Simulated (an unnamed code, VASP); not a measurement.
# Cross-check of C (Graphite 3R) between VASP and the unnamed code

One calculation is typed for both programs; each brings its own data sets. How far apart do they land? The cell is taken from a series of runs on this material, whose earlier steps may have relaxed, scaled, displaced or heated it; both programs get it as it stands.

Calculated with the unnamed code; plane waves, with VASP 6.6.1 beside it; PBEsol with D3(BJ).

### Step 1. The starting structure

It takes space group R-3m (No. 166, trigonal). Conventional cell: a = 2.459 Å, b = 2.459 Å, c = 9.804 Å, α = 90.00°, β = 90.00°, γ = 120.00°. Nearest to C lie 3 C at 1.42 Å.

### Step 2. VASP: relaxation of cell and atoms, PBEsol with D3(BJ), pair 1

The relaxed volume is the usual yardstick between codes: in a stiff, nearly cubic crystal its relative difference is about their pressure difference at one cell divided by the bulk modulus.

Lines of VASP's logs that name or quote its potential files are left out.

Contents of INCAR:

```
SYSTEM = C
PREC = Accurate
ENCUT = 600
EDIFF = 1E-07
NELM = 120
ISMEAR = 0
SIGMA = 0.02
LREAL = .FALSE.
ALGO = Normal
GGA = PS
IVDW = 12
NBANDS = 10
LORBIT = 11
LWAVE = .FALSE.
LCHARG = .FALSE.
ISIF = 3
IBRION = 2
NSW = 80
EDIFFG = -0.005
LASPH = .TRUE.
GGA_COMPAT = .FALSE.
NELMIN = 4
EFERMI = MIDGAP
```

Contents of POSCAR:

```
C
1.0
    1.2295750000      0.7098960000      3.2681380000
   -1.2295750000      0.7098960000      3.2681380000
    0.0000000000     -1.4197910000      3.2681380000
C
2
Direct
    0.8334599339      0.8334599339      0.8334605209
    0.1665388921      0.1665388921      0.1665394791
```

Contents of KPOINTS:

```
Automatic mesh
0
Gamma
12 12 12
0 0 0
```

PAW data sets: C (PBE family, release 64).

On the command line:

```
> mpirun -np 1 vasp_std
```

Numbers of over 12 decimals in the logs are rounded to 6 here.

Log:

```text
[banner, memory and clock lines left out]
running    1 mpi-ranks, on    1 nodes
 distrk:  each k-point on    1 cores,    1 groups
 distr:  one band on    1 cores,    1 groups

 POSCAR found type information on POSCAR C
 POSCAR found :  1 types and       2 ions
|                                                                             |
|               ----> ADVICE to this user running VASP <----                  |
|                                                                             |
|     You enforced a specific xc type in the INCAR file but a different       |
|     [... a line on the potential file left out ...]
|     I HOPE YOU KNOW WHAT YOU ARE DOING!                                     |
|                                                                             |

 LDA part: xc-table for (Slater+PW92), standard interpolation
 POSCAR, INCAR and KPOINTS ok, starting setup
 FFT: planning ... GRIDC
 FFT: planning ... GRID_SOFT
 FFT: planning ... GRID
 WAVECAR not read
 entering main loop
       N       E                     dE             d eps       ncg     rms          rms(c)
DAV:   1     0.883372550738E+01    0.88337E+01   -0.50172E+03  3804   0.822E+02
DAV:   2    -0.197409255119E+02   -0.28575E+02   -0.27064E+02  5104   0.144E+02
DAV:   3    -0.204571161894E+02   -0.71619E+00   -0.71435E+00  4658   0.202E+01
DAV:   4    -0.204600124937E+02   -0.28963E-02   -0.28960E-02  4574   0.149E+00
DAV:   5    -0.204600238123E+02   -0.11319E-04   -0.11318E-04  4628   0.841E-02    0.639E+00
DAV:   6    -0.195650206838E+02    0.89500E+00   -0.83275E-01  4158   0.555E+00    0.368E+00
DAV:   7    -0.192827983180E+02    0.28222E+00   -0.87831E-01  4280   0.577E+00    0.964E-01
DAV:   8    -0.192841998365E+02   -0.14015E-02   -0.16331E-02  4170   0.900E-01    0.113E-01
DAV:   9    -0.192840366730E+02    0.16316E-03   -0.44282E-04  4382   0.143E-01    0.527E-02
DAV:  10    -0.192840771230E+02   -0.40450E-04   -0.83338E-05  4252   0.681E-02    0.251E-02
DAV:  11    -0.192840758028E+02    0.13202E-05   -0.42775E-06  4660   0.126E-02    0.607E-03
DAV:  12    -0.192840759006E+02   -0.97879E-07   -0.31510E-07  4294   0.425E-03
   1 F= -.19510308E+02 E0= -.19510308E+02  d E =-.195103E+02
[... from here on, the cycles between the ionic steps are left out ...]
   2 F= -.19510320E+02 E0= -.19510320E+02  d E =-.120160E-04
   3 F= -.19510321E+02 E0= -.19510321E+02  d E =-.128472E-04
   4 F= -.19510332E+02 E0= -.19510332E+02  d E =-.111210E-04
   5 F= -.19510350E+02 E0= -.19510350E+02  d E =-.286199E-04
   6 F= -.19510367E+02 E0= -.19510367E+02  d E =-.169146E-04
   7 F= -.19510381E+02 E0= -.19510381E+02  d E =-.313663E-04
   8 F= -.19510382E+02 E0= -.19510382E+02  d E =-.320977E-04
   9 F= -.19510386E+02 E0= -.19510386E+02  d E =-.431237E-05
  10 F= -.19510387E+02 E0= -.19510387E+02  d E =-.519505E-05
 curvature:  -2.24 expect dE=-0.107E-04 dE for cont linesearch -0.254E-06
 ZBRENT: increasing intervall
 opt :   1.3327  next Energy=   -19.510388 (dE=-0.620E-05)
 bond charge predicted
       N       E                     dE             d eps       ncg     rms          rms(c)
DAV:   1    -0.192828414371E+02    0.89874E-04   -0.71873E-04  3958   0.187E-01    0.173E-02
DAV:   2    -0.192828276570E+02    0.13780E-04   -0.18825E-05  4256   0.302E-02    0.938E-03
DAV:   3    -0.192828222188E+02    0.54381E-05   -0.18242E-05  4224   0.253E-02    0.245E-03
DAV:   4    -0.192828222246E+02   -0.57025E-08   -0.22865E-07  4238   0.414E-03
  11 F= -.19510388E+02 E0= -.19510388E+02  d E =-.580183E-05
 curvature:  -8.92 expect dE=-0.493E-04 dE for cont linesearch -0.625E-06
 trial: gam= 0.28703 g(F)=  0.171E-05 g(S)=  0.382E-05 ort =-0.188E-05 (trialstep = 0.784E+00)
 search vector abs. value=  0.862E-05
 reached required accuracy - stopping structural energy minimisation
```

Parts of OUTCAR (step 2):

```text
ion  position               nearest neighbor table
   1  0.833  0.833  0.833-   2 1.42   2 1.42   2 1.42
   2  0.167  0.167  0.167-   1 1.42   1 1.42   1 1.42

  LATTYP: Found a trigonal (rhomboedric) cell.
 ALAT       =     3.5632194710
 COS(alpha) =     0.7618475246

 Subroutine GETGRP returns: Found 12 space group operations
 (whereof 12 operations were pure point group operations)

The static configuration has the point symmetry D_3d.

 Found    189 irreducible k-points:

   k-points           NKPTS =    189   k-points in BZ     NKDIM =    189   number of bands    NBANDS=     10

   dimension x,y,z NGX =    28 NGY =   28 NGZ =   28
   dimension x,y,z NGXF=    56 NGYF=   56 NGZF=   56

   ENCUT  =  600.0 eV  44.10 Ry    6.64 a.u.   7.12  7.12  7.12*2*pi/ulx,y,z

   NELECT =       8.0000    total number of electrons

 k-points in reciprocal lattice and weights: Automatic mesh
   0.00000000  0.00000000  0.00000000       0.001
   0.08333333  0.00000000  0.00000000       0.003
   0.16666667 -0.00000000  0.00000000       0.003
   0.25000000  0.00000000 -0.00000000       0.003
   0.33333333  0.00000000  0.00000000       0.003
   0.41666667  0.00000000  0.00000000       0.003
   0.50000000  0.00000000 -0.00000000       0.002
   0.08333333  0.08333333  0.00000000       0.003
   0.16666667  0.08333333  0.00000000       0.007
[...]
-0.41666667  0.50000000  0.41666667       0.003
   0.50000000  0.50000000  0.50000000       0.001

 Edisp (eV)   -0.22746

 average (electrostatic) potential at core
       1 -50.5178       2 -50.5178

 E-fermi :   4.9230

 k-point     1 :       0.0000    0.0000    0.0000
  band No.  band energies     occupation
      1     -14.7825      2.00000
      2      -1.4788      2.00000
      3       1.9779      2.00000
      4       1.9779      2.00000
      5       9.2342      0.00000
      6      13.3347      0.00000
      7      13.3347      0.00000
      8      16.3580      0.00000
      9      17.8752      0.00000
    ...

 k-point     2 :       0.0833    0.0000    0.0000
  band No.  band energies     occupation
      1     -14.6128      2.00000
      2      -1.3133      2.00000
      3       1.3256      2.00000
      4       1.6368      2.00000
      5       9.4754      0.00000
      6      13.4149      0.00000
      7      14.0354      0.00000
      8      15.7733      0.00000
      9      18.1674      0.00000
    ...

 k-point     3 :       0.1667   -0.0000    0.0000
  band No.  band energies     occupation
      1     -14.1063      2.00000
      2      -0.8197      2.00000
      3      -0.3212      2.00000
      4       0.8393      2.00000
      5      10.1944      0.00000
      6      13.4019      0.00000
      7      14.2524      0.00000
      8      15.8912      0.00000
      9      19.0761      0.00000
    ...

 Edisp (eV)   -0.22757

  Total      -0.00882    -0.00882     0.00156    -0.00000     0.00000     0.00000
  in kB      -0.83088    -0.83088     0.14692    -0.00000     0.00000     0.00000
  external pressure =       -0.50 kB  Pullay stress =        0.00 kB

  energy-cutoff  :      600.00
  volume of cell :       17.02
      direct lattice vectors                 reciprocal lattice vectors
     1.229745262  0.709994299  3.248331104     0.406588271  0.234743779  0.102616773
    -1.229745262  0.709994299  3.248331104    -0.406588271  0.234743779  0.102616773
    -0.000000000 -1.419987603  3.248331106     0.000000000 -0.469487557  0.102616845

 POSITION                                       TOTAL-FORCE (eV/Angst)
 -----------------------------------------------------------------------------------
     -0.00000     -0.00000      8.12201         0.000000     -0.000000     -0.004211
     -0.00000     -0.00000      1.62298        -0.000000      0.000000      0.004211
 -----------------------------------------------------------------------------------
    total drift:                                0.000000      0.000313      0.004294

  FREE ENERGIE OF THE ION-ELECTRON SYSTEM (eV)
  ---------------------------------------------------
  free  energy   TOTEN  =       -19.5103876942 eV

  energy  without entropy=      -19.5103876942  energy(sigma->0) =      -19.51038769

 reached required accuracy - stopping structural energy minimisation

 total charge
# of ion       s       p       d       tot
------------------------------------------
    1        0.859   1.790   0.000   2.649
    2        0.859   1.790   0.000   2.649
--------------------------------------------------
tot          1.718   3.580   0.000   5.298

[... 3 further parts left out ...]
```

The run keeps the 12 symmetry operations of its start, so it cannot find a distortion of lower symmetry.

### Step 3. The unnamed code: relaxation of cell and atoms, PBEsol with D3(BJ), pair 1

The unnamed code runs on its default PAW (the set named soft_2) files.

The same cell, functional, mesh and smearing now go to the unnamed code, which takes its cutoff from its data sets.

Contents of input.yaml:

```yaml
crystal:
  lattice:
    - [1.2295753307, 0.7098956482, 3.2681380336]
    - [-1.2295753307, 0.7098956482, 3.2681380336]
    - [0.0, -1.4197912963, 3.2681380336]
  atoms:
    - { symbol: C, position: [0.8334605193, 0.8334605193, 0.8334605193] }
    - { symbol: C, position: [0.1665394807, 0.1665394807, 0.1665394807] }
kpoints:
  mp_grid: { grid: [12, 12, 12] }
hamiltonian:
  xc: pbesol
  dispersion: d3bj
scf:
  occupations: { method: gaussian, width: 0.02 }
output:
  forces: true
  stress: true
  eigenvalues: true
  write_density: true
  write_potential: true
  elf: true
  volumetric_format: npy
relax:
  adjacent_minimum: "off"
  f_tol: 0.005
  max_steps: 80
  cell: { stress_tol: 0.05 }
```

On the command line:

```
> dft run input.yaml --threads 4 --pin off --max-ram 7168MiB --backend cpu --events-out ev --progress --plain --runs-dir out
```

Log:

```text
basis.fft_grid_basis auto: the FFT boxes are laid along the combinations [[1, -1, 0], [0, 1, 0], [0, -1, 1]] of the cell's own vectors, 2.459, 3.563 and 2.459 Å long. The dense box has 18×24×18 points. Along the cell's own vectors, as sized, it would have 24×24×24, 1.78 times as many. Of the 12 symmetry operations that the crystal satisfies within crystal.symmetry.tolerance (time reversal apart; of a slab, those that [...]
Engine: dft, aarch64-unknown-linux-gnu
Pseudopotentials: kind: paw
Pseudopotential: C, paw, valence charge 4, recommended cutoff 420 eV (normal), C.paw
Functional definition: PBEsol
  exchange = pbesol_x
  correlation = pbesol_c
Crystal: 2 atoms, lattice volume = 17.116 Å³
Basis set: ecut = 420 eV, 311 PW (Γ), FFT grids on a1−a2, a2, −a2+a3, exchange–correlation on 36×48×36 points (8 copies of the dense FFT grid, shifted against one another)
Bands: 8, of which v1, the nominal top of the filled ones, is band 4 counted from 1 (3 counted from 0)
Symmetry: 12 space group operations
Space group: R-3m (ITA 166), of the structure as read, at distance tolerance 2.6e-5 Å
k-points: 189 of 1728
Non-local potential: C, projectors of the file, l = 0: 2, l = 1: 2, l = 2: 1
PAW form: soft (Blöchl's): semilocal exchange-correlation on the pseudo side does not see the compensation charge
PAW frozen core: C, regenerated for the run's functional, and the local potential with it (the file was generated under x = pbe(κ = 0.804, μ = 0.219515), c = pbe(β = 0.066725))
PAW one-centre angular grid: C, 110 points (default); XC on 64 Gauss nodes
Initial density: superposition of atomic densities (neutral atoms: chi_scale 0, normalization atom), corrected by the library's trained network
Initial wavefunctions: pseudopotential atomic-orbital guess
Functional: x = pbesol(κ = 0.804, μ = 0.123457), c = pbesol(β = 0.046)
SCF iter   1: F=—  HF=-493.597673 eV  |F-HF|=—  |Δ(HF+E_count)|=         —  Δρ=3.70e-3  dr2=1.88e-3  ethr=1.77e-3  ⟨swp⟩=5.1  Hψ=10124  notcnv=0
preconditioner: auto → none  [insulator: Δε(μ)=0.776 eV  Ē_g=18.449 eV  σ=0.020 eV  W_gap=1.00  n_scr=2 (ndim 8)  ℏωp=25.4 eV  f_vac=0.000  D(μ)=0.00/eV (n_scr^D=0)  ε∞_Penn≈2.9]
SCF iter   2: F=—  HF=-493.597884 eV  |F-HF|=—  |Δ(HF+E_count)|=   2.12e-4  Δρ=1.56e-3  dr2=2.68e-4  ethr=2.35e-5  ⟨swp⟩=3.0  Hψ=4483  notcnv=0
SCF iter   3: F=—  HF=-493.597990 eV  |F-HF|=—  |Δ(HF+E_count)|=   1.05e-4  Δρ=2.31e-4  dr2=8.88e-6  ethr=3.35e-6  ⟨swp⟩=2.7  Hψ=2789  notcnv=0
SCF iter   4: F=—  HF=-493.597996 eV  |F-HF|=—  |Δ(HF+E_count)|=   6.39e-6  Δρ=3.94e-5  dr2=2.86e-7  ethr=1.11e-7  ⟨swp⟩=2.8  Hψ=2197  notcnv=0
iter 5 did not close the SCF: its close was put off for the readings that it lacked (scf_convergence_deferred on its scf_iter line)
SCF iter   5: F=-493.597996 eV  HF=-493.597996 eV  |F-HF|=5.71e-10  |Δ(HF+E_count)|=   2.73e-7  Δρ=2.63e-6  dr2=5.75e-10  ethr=3.57e-9  ⟨swp⟩=2.1  Hψ=2239  notcnv=0
SCF iter   6: F=-493.597996 eV  HF=-493.597996 eV  |F-HF|=1.50e-11  |Δ(HF+E_count)|=  6.13e-10  Δρ=5.16e-7  dr2=2.96e-11  ethr=7.19e-12  ⟨swp⟩=4.9  Hψ=7074  notcnv=0
SCF 1 converged in 6 iterations: F = -493.597996 eV  dr2 = 2.96e-11
  greatest PAW one-centre occupation: 0.672 electrons in one spin orbital (limit 2), on the C atom at site 1 (counted from 0), in its partial waves of l = 0
relax step   1: F+E_penalty+E_count = -493.59799644 eV  Δ(F+E_penalty+E_count) = +0.000e0 eV  max|allowed force component| = 8.515e-3 eV/Å  Δτ_max = 0.0000 Å  P = -0.291 GPa  Ω = 17.116 Å³  (6 SCF iters, dr2 threshold 1.00e-7 eV, accepted)
[...]
relax step   2: F+E_penalty+E_count = -493.59806247 eV  Δ(F+E_penalty+E_count) = -6.603e-5 eV  max|allowed force component| = 1.999e-3 eV/Å  Δτ_max = 0.0003 Å  P = -0.081 GPa  Ω = 17.101 Å³  energy of the carried Pulay correction = +5.238e-5 eV  (6 SCF iters, dr2 threshold 2.00e-7 eV, accepted)
[...]
relax step   3: F+E_penalty+E_count = -493.59807841 eV  Δ(F+E_penalty+E_count) = -1.595e-5 eV  max|allowed force component| = 3.738e-4 eV/Å  Δτ_max = 0.0001 Å  P = +0.003 GPa  Ω = 17.097 Å³  energy of the carried Pulay correction = +6.708e-5 eV  (7 SCF iters, accepted)
[...]
relax step   4: F+E_penalty+E_count = -493.59801220 eV  Δ(F+E_penalty+E_count) = +6.621e-5 eV  max|allowed force component| = 3.689e-4 eV/Å  Δτ_max = 0.0000 Å  P = -0.003 GPa  Ω = 17.097 Å³  stress off target by 4.69e-2 GPa  SCF on the basis re-selected at this cell (its energy is not comparable with the rows above)  (8 SCF iters)
basis re-selected at this cell: Δ(F+E_penalty+E_count) = +6.621e-5 eV, ΔP = -0.007 GPa vs the last step (what re-selecting the basis moved, of the pressure what is left beyond the Pulay correction that the steps carried, after the strain that the cell walked since its last selection, with what the two solves' SCF thresholds leave and, on support functions, any second-order correction that the steps lacked; it is no m [...]
SCF converged after 8 iterations
Free energy (F): -493.598012 eV
Harris-Foulkes:  -493.598012 eV  (|F-HF|=3.41e-13)
Internal energy: -493.598012 eV  (E = F + TS)
E sigma→0 (E₀):  -493.598012 eV
Fermi energy:    7.256390 eV
--- Per-component energies (eV) ---
  E_band       = -14.984198
  E_kinetic    = 181.781803
  E_local      = -291.786942  (includes V_loc(G=0)·N_el)
  E_nonlocal   = 54.855891
  E_hartree    = 86.247119
  E_xc         = -95.269476
  E_vxc        = -118.422089  (∫ρ·V_xc dr)
  E_paw        = -190.965131  (= ΣΔE_a)
  E_vpaw       = -13.907114  (= ΣTr[D̂ρ^β])
  E_aug_tail   = 0.000017  (compensation charges beyond the density's cutoff)
  E_ewald      = -238.277088
  E_disp       = -0.226406  (pairwise vdW)
  E_core_change = 0.042201  (= ΣΔE_core)
  E_smearing   = -0.000000  (= −TS)
  E_closure    = -0.000000  (closes the sum)
  Σ components = -493.598012   (vs F -493.598012, Δ=0.00e0)
--- Forces (eV/Å), atoms counted from 1 ---
  atom   1  C     -0.00000000    -0.00000000    -0.00036894
  atom   2  C      0.00000000     0.00000000     0.00036894
  max |Σ_I F_I| component: 5.42e-20 eV/Å
--- Stress (GPa, compression-positive) ---
       -0.028528      -0.000000      -0.000000
       -0.000000      -0.028528       0.000000
       -0.000000       0.000000       0.046917
  P = ⅓ Tr σ = -0.0034 GPa (-0.034 kbar)
--- Band table (eV; the first three rows and the last of 189) ---
  k-point 0: bands = ["-12.4520", "0.8051", "4.3084", "4.3084", "11.5122", "15.6873", "15.6873", "18.6984"]
  k-point 1: bands = ["-12.2827", "0.9719", "3.6546", "3.9656", "11.7531", "15.7657", "16.3862", "18.1118"]
  k-point 2: bands = ["-11.7765", "1.4698", "2.0071", "3.1656", "12.4718", "15.7489", "16.5900", "18.2388"]
  k-point 188: bands = ["-12.0739", "-1.4962", "4.2835", "4.2835", "15.6214", "15.6214", "18.2438", "18.9620"]
--- Relaxed structure (3 steps of the walk, 3 accepted, 1 SCFs on fresh bases) ---
  F+E_penalty+E_count = -493.59801220 eV   max|allowed force component| = 3.689e-4 eV/Å   (the final SCF, on the basis selected at the relaxed cell)
  cell:  # Å, volume = 17.0965 Å³
    - [1.229191, 0.709674, 3.266469]
    - [-1.229191, 0.709674, 3.266469]
    - [0, -1.419348, 3.266469]
  atoms:
    - { symbol: C, position: [0.833436, 0.833436, 0.833436] }
    - { symbol: C, position: [0.166564, 0.166564, 0.166564] }
```

The job ended after 3.2 s (4 threads of Arm Neoverse V1, shared host).

### Step 4. Comparison

Known differences besides the potentials themselves: the cutoff is 420 eV in the unnamed code and 600 eV in VASP; the unnamed code makes its cores anew for this functional, VASP keeps those of its PBE data sets; the unnamed code adds a Pulay correction to the stress that steers its cell, VASP none. Total energies have different zeros and are not compared.

Both answers:

| quantity | unnamed code | VASP | difference |
| --- | --- | --- | --- |
| volume (Å³) | 17.10 | 17.02 | +0.47 % |
| edge a after relaxation, in the typed setting (Å) | 3.562 | 3.545 | +0.46 % |

(Part 1 of 2 ends here.)

[Lines on the potential files, build, host, timing and source positions are cut from VASP's logs without a mark.]

[Logs are printed without paths, hosts, clocks, repeated set-up lines and the standing remarks that a program may print on its own settings, such as how far it seeks lower states.]

[Hosts, paths, dates, database ids (printed as entryN), source tags and the programs' standing remarks are cut or masked in the printed files.]

[VASP runs that did not converge can be left out without a line of their own.]
